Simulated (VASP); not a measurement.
# KMgH3 (Pm-3m) in VASP: further runs, part 2 of 2

VASP 6.6.1. The steps go on from the part before.

## Step 5: Relaxation of cell and atoms, r2SCAN, target pressure 20 GPa, at which the enthalpy is minimised

This run uses another cell than the first one, of 13.04 Å³/atom.

File POSCAR:

```
KMgH3
1.0
    4.0250000000      0.0000000000      0.0000000000
    0.0000000000      4.0250000000      0.0000000000
    0.0000000000      0.0000000000      4.0250000000
K Mg H
1 1 3
Direct
    0.0000000000      0.0000000000      0.0000000000
    0.5000000000      0.5000000000      0.5000000000
    0.0000000000      0.5000000000      0.5000000000
    0.5000000000      0.0000000000      0.5000000000
    0.5000000000      0.5000000000      0.0000000000
```

File INCAR.step1:

```
PREC     = Accurate       # precision mode
ENCUT    = 600            # plane-wave cutoff, eV
ISMEAR   = 0              # smearing method
SIGMA    = 0.01           # smearing width, eV
LREAL    = F              # projectors in reciprocal space
LASPH    = T              # aspherical terms in the spheres
NELM     = 100            # most SCF steps
GGA      = PE             # functional
ALGO     = Normal         # electronic algorithm
EDIFF    = 1E-4           # SCF threshold, eV
LWAVE    = T              # write WAVECAR
LCHARG   = F              # write CHGCAR
```

File INCAR.step2:

```
PREC     = Accurate       # precision mode
ENCUT    = 600            # plane-wave cutoff, eV
EDIFF    = 1E-6           # SCF threshold, eV
ISMEAR   = 0              # smearing method
SIGMA    = 0.01           # smearing width, eV
LREAL    = F              # projectors in reciprocal space
LASPH    = T              # aspherical terms in the spheres
NELM     = 100            # most SCF steps
ALGO     = Normal         # electronic algorithm
ISIF     = 3              # what is computed and relaxed
LWAVE    = F              # write WAVECAR
LCHARG   = F              # write CHGCAR
METAGGA  = R2SCAN         # meta-GGA
LMIXTAU  = T            
IBRION   = 2              # ionic algorithm
NSW      = 60             # ionic steps
EDIFFG   = -0.02          # ionic threshold
PSTRESS  = 200.0        
ISTART   = 1
```

File KPOINTS:

```
regular mesh
0
Gamma
  3 3 3
```

Potentials or basis: VASP PAW PBE potentials, release 64 (K_sv, Mg, H).

Started as:

```bash
cat potpaw_PBE.64/K_sv/POTCAR potpaw_PBE.64/Mg/POTCAR potpaw_PBE.64/H/POTCAR > POTCAR
cp INCAR.step1 INCAR
mpirun -np 1 vasp_std > vasp.out
cp INCAR.step2 INCAR
mpirun -np 1 vasp_std > vasp.out
```

OUTCAR:

```text
PREC = Accurate
   ENCUT = 600
   EDIFF = 1E-6
   ISMEAR = 0
   LREAL = F
   LASPH = T
   NELM = 100
   ISIF = 3
   METAGGA = R2SCAN
   IBRION = 2
   NSW = 60
   EDIFFG = -0.02
   PSTRESS = 200.0
   ISTART = 1

 ion  position               nearest neighbor table
   1  0.000  0.000  0.000-   2 3.49   2 3.49   2 3.49   2 3.49   2 3.49   2 3.49   2 3.49   2 3.49

   2  0.500  0.500  0.500-   3 2.01   4 2.01   5 2.01   5 2.01   4 2.01   3 2.01   1 3.49   1 3.49
                             1 3.49   1 3.49   1 3.49   1 3.49   1 3.49   1 3.49
   3  0.000  0.500  0.500-   2 2.01   2 2.01
   4  0.500  0.000  0.500-   2 2.01   2 2.01
   5  0.500  0.500  0.000-   2 2.01   2 2.01

  LATTYP: Found a simple cubic cell.
 ALAT       =     4.0250000000

  Lattice vectors:

 A1 = (   4.0250000000,   0.0000000000,   0.0000000000)
 A2 = (   0.0000000000,   4.0250000000,   0.0000000000)
[... 153 lines left out ...]

 number of electron      14.0000002 magnetization

 Free energy of the ion-electron system (eV)
  ---------------------------------------------------
  ext. energy  EPLUGINS =         0.00000000
  ---------------------------------------------------
  free energy    TOTEN  =       -22.32676835 eV

  energy without entropy =      -22.32676835  energy(sigma->0) =      -22.32676835

 E-fermi :  -0.5807     XC(G=0):  -8.7041

 val. band max:       -0.6771766292   @ k =   0.3333   0.0000   0.0000
 cond. band min:       3.6389281610   @ k =   0.3333   0.3333   0.3333
 fundamental gap:      4.3161047903
 Fermi energy:        -0.5806879081
[... 239 lines left out ...]
--------------------------------------- Ionic step        4  -------------------------------------------

 number of electron      14.0000001 magnetization

 Free energy of the ion-electron system (eV)
  ---------------------------------------------------
  ext. energy  EPLUGINS =         0.00000000
  ---------------------------------------------------
  free energy    TOTEN  =       -21.51775265 eV

  energy without entropy =      -21.51775265  energy(sigma->0) =      -21.51775265

 E-fermi :   0.7025     XC(G=0): -10.0468

 val. band max:        0.6356570349   @ k =   0.3333   0.0000   0.0000
 cond. band min:       6.2375009061   @ k =   0.3333   0.3333   0.3333
 fundamental gap:      5.6018438713
 Fermi energy:         0.7024846255
[... 90 lines left out ...]
  energy  without entropy=      -21.5177526548  energy(sigma->0) =      -21.51775265

  enthalpy is  TOTEN    =       -15.6632312162 eV   P V=        5.8545214386

 reached required accuracy - stopping structural energy minimisation
```

It took 4.3 min on 1 thread of Intel Xeon 8259CL, shared host; peak memory 0.2 GiB.

Results:

| Item | Value |
| --- | --- |
| Free energy | -21.5178 eV |
| Relaxed volume | 9.38 Å³/atom |
| Relaxed cell | a = 3.606 Å, b = 3.606 Å, c = 3.606 Å, α = 90.00°, β = 90.00°, γ = 90.00° |
| Space group after relaxing (to 0.1 Å) | Pm-3m (No. 221) |
| Energy change on relaxing (the run minimises the enthalpy) | +161.8 meV/atom |
| Ionic steps | 4 |
| Pressure after relaxing | 20.0 GPa |
| Band gap on the k mesh | 5.60 eV (least direct gap 7.12 eV) |

The path:
| step | energy change (eV) | largest force (eV/Å) | pressure (GPa) | volume (Å³) |
| --- | --- | --- | --- | --- |
| 1 | 0.0000 | 0.0000 | -1.02 | 65.21 |
| 2 | 0.4514 | 0.0000 | 13.44 | 50.35 |
| 3 | 0.7550 | 0.0000 | 19.09 | 47.34 |
| 4 | 0.8090 | 0.0000 | 20.05 | 46.90 |

Final structure:
```cif
data_structure
_symmetry_space_group_name_H-M 'P 1'
_symmetry_Int_Tables_number 1
_cell_length_a 3.6063
_cell_length_b 3.6063
_cell_length_c 3.6063
_cell_angle_alpha 90.000
_cell_angle_beta 90.000
_cell_angle_gamma 90.000
_cell_volume 46.90
loop_
_atom_site_label
_atom_site_type_symbol
_atom_site_fract_x
_atom_site_fract_y
_atom_site_fract_z
_atom_site_occupancy
K1 K 0.00000 0.00000 0.00000 1
Mg1 Mg 0.50000 0.50000 0.50000 1
H1 H 0.00000 0.50000 0.50000 1
H2 H 0.50000 0.00000 0.50000 1
H3 H 0.50000 0.50000 0.00000 1
```

Caveat: the k points lie up to 0.58 Å⁻¹ apart in the final cell; the cell is relaxed towards a set pressure, so the run minimises the enthalpy, not the energy; the volume moved by over 15 % at a fixed basis, so the end points are rough; the PAW data sets were made with another functional, which shifts forces and pressure a little; an odd mesh through Γ misses points on the zone boundary, where band edges can lie. r2SCAN opens gaps a little over a GGA but as a rule still falls short of measured ones.

## Step 6: Overview

```tsv
task	cell	cutoff (eV)	gap on the mesh (eV)	pressure (GPa)
single point	a = 3.605 Å, 5 atoms	520	5.61	20.0
single point	a = 3.748 Å, 5 atoms	520	5.12	9.9
relaxation of cell and atoms	relaxed to 10 GPa from a = 4.025 Å, 5 atoms	600	5.13	10.1
relaxation of cell and atoms	relaxed to 20 GPa from a = 4.025 Å, 5 atoms	600	5.60	20.0
```

Alike in all rows: level r2SCAN; potentials or basis VASP PAW PBE potentials, release 64 (K_sv, Mg, H); no spin polarisation; k mesh 3 × 3 × 3; smearing gaussian 0.01 eV.

Caveats: all runs use coarse meshes; the PAW data sets were made with another functional, which shifts forces and pressure a little; an odd mesh through Γ misses points on the zone boundary, where band edges can lie; the cell is relaxed towards a set pressure, so the run minimises the enthalpy, not the energy (at least some runs); the volume moved by over 15 % at a fixed basis, so the end points are rough (at least some runs).

Total energies depend on the potentials used, so only differences within one code and one set of settings carry meaning.
